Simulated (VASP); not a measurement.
# TlGa (R-3m) in VASP: single point with PBEsol

Aim: the single point of TlGa with PBEsol.

All numbers are computed with VASP 6.6.1; they aren't measurements. Logs are shortened: lines on timing, memory, paths and dates and some standing lists are left out, and cuts for length are marked.

### 1 The cell of the first run

It takes space group R-3m (No. 166, trigonal). Conventional cell: a = 3.398 Å, b = 3.398 Å, c = 16.653 Å, α = 90.00°, β = 90.00°, γ = 120.00°. Tl (site symmetry -3m) has 6 Tl at 3.40 Å and 6 Ga at 3.40 Å within 4.5 Å. Ga (site symmetry -3m) has 6 Ga at 3.40 Å and 6 Tl at 3.40 Å within 4.5 Å.

### 2 Single point, PBEsol (In replaced by Ga, lengths x 0.958, strained)

Input file INCAR:

```
SYSTEM = TlGa
  ALGO = Fast
  EDIFF = 1E-6
  ENCUT = 520
  GGA = PS
  ISIF = 2
  ISMEAR = 0
  LASPH = .True.
  LCHARG = .False.
  LREAL = .False.
  LWAVE = .False.
  NBANDS = 20
  NELM = 60
  PREC = Accurate
  SIGMA = 0.1
```

Input file KPOINTS:

```
k-points
0
Gamma
  15 15 15
  0 0 0
```

Input file POSCAR:

```
TlGa
1.0
    1.6989453996      0.9808865838      5.5510844469
   -1.6989453996      0.9808865838      5.5510844469
    0.0000000000     -1.9617731675      5.5510844469
Tl Ga
1 1
Direct
    0.5000000000      0.5000000000      0.5000000000
    0.0000000000      0.0000000000      0.0000000000
```

Potentials or basis: VASP PAW PBE potentials, release 64 (Tl_d, Ga_d).

Run with:

```bash
$ cat potpaw_PBE.64/Tl_d/POTCAR potpaw_PBE.64/Ga_d/POTCAR > POTCAR
$ mpirun -np 1 vasp_std > vasp.out
```

OUTCAR:

```text
SYSTEM = TlGa
   EDIFF = 1E-6
   ENCUT = 520
   GGA = PS
   ISIF = 2
   ISMEAR = 0
   LASPH = .True.
   LREAL = .False.
   NELM = 60
   PREC = Accurate

 ion  position               nearest neighbor table
   1  0.500  0.500  0.500-   2 3.40   2 3.40   2 3.40   2 3.40   2 3.40   2 3.40
   2  0.000  0.000  0.000-   1 3.40   1 3.40   1 3.40   1 3.40   1 3.40   1 3.40

  LATTYP: Found a trigonal (rhomboedric) cell.
 ALAT       =     5.8875370485
 COS(alpha) =     0.8334588600

  Lattice vectors:

 A1 = (   1.6989453996,   0.9808865838,   5.5510844469)
 A2 = (  -1.6989453996,   0.9808865838,   5.5510844469)
 A3 = (   0.0000000000,  -1.9617731675,   5.5510844469)

Analysis of symmetry for initial positions (statically):
=====================================================================
 Subroutine PRICEL returns:
 Original cell was already a primitive cell.

 Routine SETGRP: Setting up the symmetry group for a
 trigonal (rhombohedral) supercell.

 Subroutine GETGRP returns: Found 12 space group operations
 (whereof 12 operations were pure point group operations)
 out of a pool of 12 trial point group operations.

The static configuration has the point symmetry D_3d.

Analysis of symmetry for dynamics (positions and initial velocities):
=====================================================================
 Subroutine PRICEL returns:
 Original cell was already a primitive cell.

 Routine SETGRP: Setting up the symmetry group for a
 trigonal (rhombohedral) supercell.

 Subroutine GETGRP returns: Found 12 space group operations
 (whereof 12 operations were pure point group operations)
 out of a pool of 12 trial point group operations.

The dynamic configuration has the point symmetry D_3d.

 Subroutine INISYM returns: Found 12 space group operations
 (whereof 12 operations are pure point group operations),
 and found     1 'primitive' translations

----------------------------------------------------------------------------------------

                                     Primitive cell

  volume of cell :      55.5044

  direct lattice vectors                    reciprocal lattice vectors
     1.698945400  0.980886584  5.551084447     0.294300217  0.169914310  0.060048327
    -1.698945400  0.980886584  5.551084447    -0.294300217  0.169914310  0.060048327
     0.000000000 -1.961773168  5.551084447     0.000000000 -0.339828619  0.060048327

  length of vectors
     5.887537049  5.887537049  5.887537048     0.345093164  0.345093164  0.345093164

  position of ions in fractional coordinates (direct lattice)
     0.500000000  0.500000000  0.500000000
     0.000000000  0.000000000  0.000000000

  ion indices of the primitive-cell ions
   primitive index   ion index
                 1           1
                 2           2

----------------------------------------------------------------------------------------

 KPOINTS: k-points

Automatic generation of k-mesh.
 Grid dimensions read from file:
 generate k-points for:   15   15   15

 Generating k-lattice:

  Cartesian coordinates                     Fractional coordinates (reciprocal lattice)
     0.019620014  0.011327621  0.004003222     0.066666667 -0.000000000  0.000000000
    -0.019620014  0.011327621  0.004003222    -0.000000000  0.066666667  0.000000000
     0.000000000 -0.022655241  0.004003222     0.000000000  0.000000000  0.066666667

  Length of vectors
     0.023006211  0.023006211  0.023006211

  Shift w.r.t. Gamma in fractional coordinates (k-lattice)
     0.000000000  0.000000000  0.000000000

 Subroutine IBZKPT returns following result:
 ===========================================

 Found    344 irreducible k-points:

 Following reciprocal coordinates:
            Coordinates               Weight
  0.000000  0.000000  0.000000      1.000000
  0.066667  0.000000  0.000000      6.000000
  0.133333  0.000000  0.000000      6.000000
  0.200000  0.000000  0.000000      6.000000
  0.266667  0.000000  0.000000      6.000000
  0.333333 -0.000000  0.000000      6.000000
[... 16 lines left out ...]
  0.133333  0.133333  0.000000      6.000000
  0.200000  0.133333  0.000000     12.000000
 [... further k-points ...]
   k-points           NKPTS =    344   k-points in BZ     NKDIM =    344   number of bands    NBANDS=     20
   number of dos      NEDOS =    301   number of ions     NIONS =      2
   total plane-waves  NPLWV = 110592
   dimension x,y,z NGX =    48 NGY =   48 NGZ =   48
   dimension x,y,z NGXF=    96 NGYF=   96 NGZF=   96
   ions per type =               1   1
   NGX,Y,Z   is equivalent  to a cutoff of  13.55, 13.55, 13.55 a.u.
   NGXF,Y,Z  is equivalent  to a cutoff of  27.11, 27.11, 27.11 a.u.
 SYSTEM =  TlGa
   PREC   = accura    normal or accurate (medium, high low for compatibility)
   ISTART =      0    job   : 0-new  1-cont  2-samecut
   ICHARG =      2    charge: 1-file 2-atom 10-const
   ISPIN  =      1    spin polarized calculation?
   LNONCOLLINEAR =      F non collinear calculations
   LSORBIT =      F    spin-orbit coupling
   LASPH  =      T    aspherical Exc in radial PAW
   ENCUT  =  520.0 eV  38.22 Ry    6.18 a.u.  10.95 10.95 10.95*2*pi/ulx,y,z
   NELM   =     60;   NELMIN=  2; NELMDL= -5     # of ELM steps
   EDIFF  = 0.1E-05   stopping-criterion for ELM
   LREAL  =      F    real-space projection
   EDIFFG = 0.1E-04   stopping-criterion for IOM
   NSW    =      0    number of steps for IOM
   IBRION =     -1    ionic relax: 0-MD 1-quasi-New 2-CG
   NFREE  =      0    steps in history (QN), initial steepest desc. (CG)
   ISIF   =      2    stress and relaxation
   ISYM   =      2    0-nonsym 1-usesym 2-fastsym
   POTIM  = 0.5000    time-step for ionic-motion
   TEBEG  =    0.0;   TEEND  =   0.0 temperature during run
   PSTRESS=    0.0 pullay stress
   NELECT =      26.0000    total number of electrons
   NUPDOWN=      -1.0000    fix difference up-down
   EMIN   =  10.00;   EMAX   =-10.00  energy-range for DOS
   EFERMI =   0.00;   METHOD = LEGACY
   ISMEAR =     0;   SIGMA  =   0.10  broadening in eV -4-tet -1-fermi 0-gaus
   EFERMI_NEDOS =   21; number of points for ismear=-14 and -15
   IALGO  =     68    algorithm
   IMIX   =      4    mixing-type and parameters
     AMIX     =   0.40;   BMIX     =  1.00
     AMIX_MAG =   1.60;   BMIX_MAG =  1.00
  volume/ion in A,a.u.               =      27.75       187.28
  Fermi-wavevector in a.u.,A,eV,Ry     =   1.271423  2.402642 21.994053  1.616517
  Thomas-Fermi vector in A             =   2.404357
   LORBIT       =      0    0 simple, 1 ext, 2 COOP (PROOUT), +10 PAW based schemes
   GGA     = PS    functional components
   LHFCALC =     F    Hartree Fock is set to
   AEXX    =    0.0000 exact exchange contribution
   IVDW    =     0    specifies the selected vdW correction
   LEPSILON=     F    determine dielectric tensor
   LRPA    =     F    only Hartree local field effects (RPA)
 non-spin polarized calculation
 RMM-DIIS sequential band-by-band and
 Gauss-broadening in eV      SIGMA  =   0.10
  energy-cutoff  :      520.00
  volume of cell :       55.50
 maximum number of plane-waves:      1511
 NGX is ok and might be reduce to    48
   NGX = 21   NGY = 21   NGZ = 21

 number of electron      25.9999997 magnetization

 Free energy of the ion-electron system (eV)
  ---------------------------------------------------
  ext. energy  EPLUGINS =         0.00000000
  ---------------------------------------------------
  free energy    TOTEN  =        -5.56013724 eV

  energy without entropy =       -5.55464996  energy(sigma->0) =       -5.55739360

 E-fermi :   4.5054     XC(G=0):  -9.9452

 val. band max:        4.5050711091   @ k =  -0.2667   0.4000   0.2000
 cond. band min:       4.5066339799   @ k =  -0.4000   0.4000   0.1333
 fundamental gap:      0.0015628709
 Fermi energy:         4.5053944246

 k-point     1 :       0.0000    0.0000    0.0000
  band No.  band energies     occupation
      1     -10.2251      2.00000
      2     -10.1982      2.00000
      3     -10.1982      2.00000
      4     -10.1652      2.00000
      5     -10.1652      2.00000
      6      -7.0095      2.00000
[... 12 lines left out ...]
     19      15.8323      0.00000
     20      15.9158      0.00000

 k-point     2 :       0.0667    0.0000    0.0000
  band No.  band energies     occupation
      1     -10.2230      2.00000
      2     -10.1988      2.00000
      3     -10.1950      2.00000
      4     -10.1671      2.00000
      5     -10.1656      2.00000
      6      -6.9914      2.00000
[... 12 lines left out ...]
     19      15.3420      0.00000
     20      16.1530      0.00000

 k-point     3 :       0.1333    0.0000    0.0000
  band No.  band energies     occupation
      1     -10.2186      2.00000
      2     -10.1992      2.00000
      3     -10.1861      2.00000
      4     -10.1726      2.00000
      5     -10.1666      2.00000
      6      -6.9595      2.00000
[... 12 lines left out ...]
     19      14.4734      0.00000
     20      15.9654      0.00000

 k-point     4 :       0.2000    0.0000    0.0000
  band No.  band energies     occupation
      1     -10.2172      2.00000
      2     -10.1950      2.00000
      3     -10.1805      2.00000
      4     -10.1731      2.00000
      5     -10.1678      2.00000
      6      -6.9742      2.00000
[... 12 lines left out ...]
     19      13.7898      0.00000
     20      15.8394      0.00000

 k-point     5 :       0.2667    0.0000    0.0000
  band No.  band energies     occupation
      1     -10.2208      2.00000
      2     -10.1898      2.00000
      3     -10.1849      2.00000
      4     -10.1703      2.00000
      5     -10.1570      2.00000
      6      -7.0193      2.00000
[... 12 lines left out ...]
     19      13.2494      0.00000
     20      15.3294      0.00000

 k-point     6 :       0.3333   -0.0000    0.0000
  band No.  band energies     occupation
      1     -10.2257      2.00000
      2     -10.1982      2.00000
      3     -10.1745      2.00000
      4     -10.1719      2.00000
      5     -10.1424      2.00000
      6      -7.0674      2.00000
[... 12 lines left out ...]
     19      12.7911      0.00000
     20      14.6383      0.00000

 k-point     7 :       0.4000   -0.0000    0.0000
  band No.  band energies     occupation
      1     -10.2300      2.00000
      2     -10.2049      2.00000
      3     -10.1732      2.00000
      4     -10.1660      2.00000
      5     -10.1308      2.00000
      6      -7.1061      2.00000
[... 12 lines left out ...]
     19      12.4583      0.00000
     20      14.2300      0.00000
[... 277 lines left out ...]
 k-point    20 :      -0.2000    0.0667   -0.0000
  band No.  band energies     occupation
      1     -10.2155      2.00000
      2     -10.1936      2.00000
      3     -10.1854      2.00000
      4     -10.1705      2.00000
      5     -10.1626      2.00000
      6      -6.9728      2.00000
[... 12 lines left out ...]
     19      14.1871      0.00000
     20      16.3113      0.00000

 k-point    21 :      -0.1333    0.0667    0.0000
  band No.  band energies     occupation
      1     -10.2148      2.00000
      2     -10.2002      2.00000
      3     -10.1774      2.00000
      4     -10.1771      2.00000
      5     -10.1678      2.00000
      6      -6.9373      2.00000
[... 12 lines left out ...]
     19      14.6594      0.00000
     20      16.4510      0.00000

 k-point    22 :      -0.0667    0.0667    0.0000
  band No.  band energies     occupation
      1     -10.2195      2.00000
      2     -10.2000      2.00000
      3     -10.1887      2.00000
      4     -10.1707      2.00000
      5     -10.1664      2.00000
      6      -6.9607      2.00000
[... 12 lines left out ...]
     19      15.0173      0.00000
     20      16.4931      0.00000

 k-point    23 :       0.1333    0.1333    0.0000
  band No.  band energies     occupation
      1     -10.2184      2.00000
      2     -10.1993      2.00000
      3     -10.1861      2.00000
      4     -10.1724      2.00000
      5     -10.1668      2.00000
      6      -6.9587      2.00000
[... 12 lines left out ...]
     19      14.2588      0.00000
     20      16.0634      0.00000

 k-point    24 :       0.2000    0.1333    0.0000
  band No.  band energies     occupation
      1     -10.2146      2.00000
      2     -10.2004      2.00000
      3     -10.1774      2.00000
      4     -10.1771      2.00000
      5     -10.1679      2.00000
      6      -6.9363      2.00000
[... 12 lines left out ...]
     19      14.5215      0.00000
     20      16.2281      0.00000

 [... further k-points ...]

------------------------ aborting loop because EDIFF is reached ----------------------------------------

  FORCE on cell =-STRESS in cart. coord.  units (eV):
  Direction    XX          YY          ZZ          XY          YZ          ZX
  --------------------------------------------------------------------------------------
  -------------------------------------------------------------------------------------
  Total       -1.6090987     -1.6090987     -1.7933782      0.0000000     -0.0000000     -0.0000000
  in kB      -46.4478876    -46.4478876    -51.7672597      0.0000000     -0.0000000     -0.0000000
  external PRESSURE =     -48.2210116 kB  Pullay stress =       0.0000000 kB

 VOLUME and BASIS-vectors are now :
 -----------------------------------------------------------------------------
  energy-cutoff  :      520.00
  volume of cell :       55.50
      direct lattice vectors                 reciprocal lattice vectors
     1.698945400  0.980886584  5.551084447     0.294300217  0.169914310  0.060048327
    -1.698945400  0.980886584  5.551084447    -0.294300217  0.169914310  0.060048327
     0.000000000 -1.961773168  5.551084447     0.000000000 -0.339828619  0.060048327

 POSITION                                       TOTAL-FORCE (eV/Angst)
 -----------------------------------------------------------------------------------
      0.00000      0.00000      8.32663         0.000000      0.000000      0.000000
      0.00000      0.00000      0.00000         0.000000     -0.000000     -0.000000
 -----------------------------------------------------------------------------------
    total drift:                                0.000000      0.000000     -0.000000

  FREE ENERGIE OF THE ION-ELECTRON SYSTEM (eV)
  ---------------------------------------------------
  free  energy   TOTEN  =        -5.5601372361 eV

  energy  without entropy=       -5.5546499649  energy(sigma->0) =       -5.55739360
```

Wall time 19 min (1 thread of AMD EPYC 7R43 (Zen 3), shared host); peak memory 0.55 GiB.

Results:

| Property | Result |
| --- | --- |
| Free energy | -5.5601 eV |
| Pressure | -4.8 GPa |
| Band gap on the k mesh | zero (bands 13 and 14 overlap by 4.46 eV) |

Levels at points of the mesh, in eV from the Fermi level:
```tsv
k point	band 11	band 12	band 13	band 14	band 15	band 16
(0.00, 0.00, 0.00)	-9.42	-4.91	-2.68	7.27	7.27	9.41
```

Caveat: the cell differs from its parent crystal (In replaced by Ga, lengths x 0.958, strained); the cell stands under tension; the PAW data sets were made with another functional, which shifts forces and pressure a little; spin-orbit coupling is left out, which moves the levels of the heavy elements.
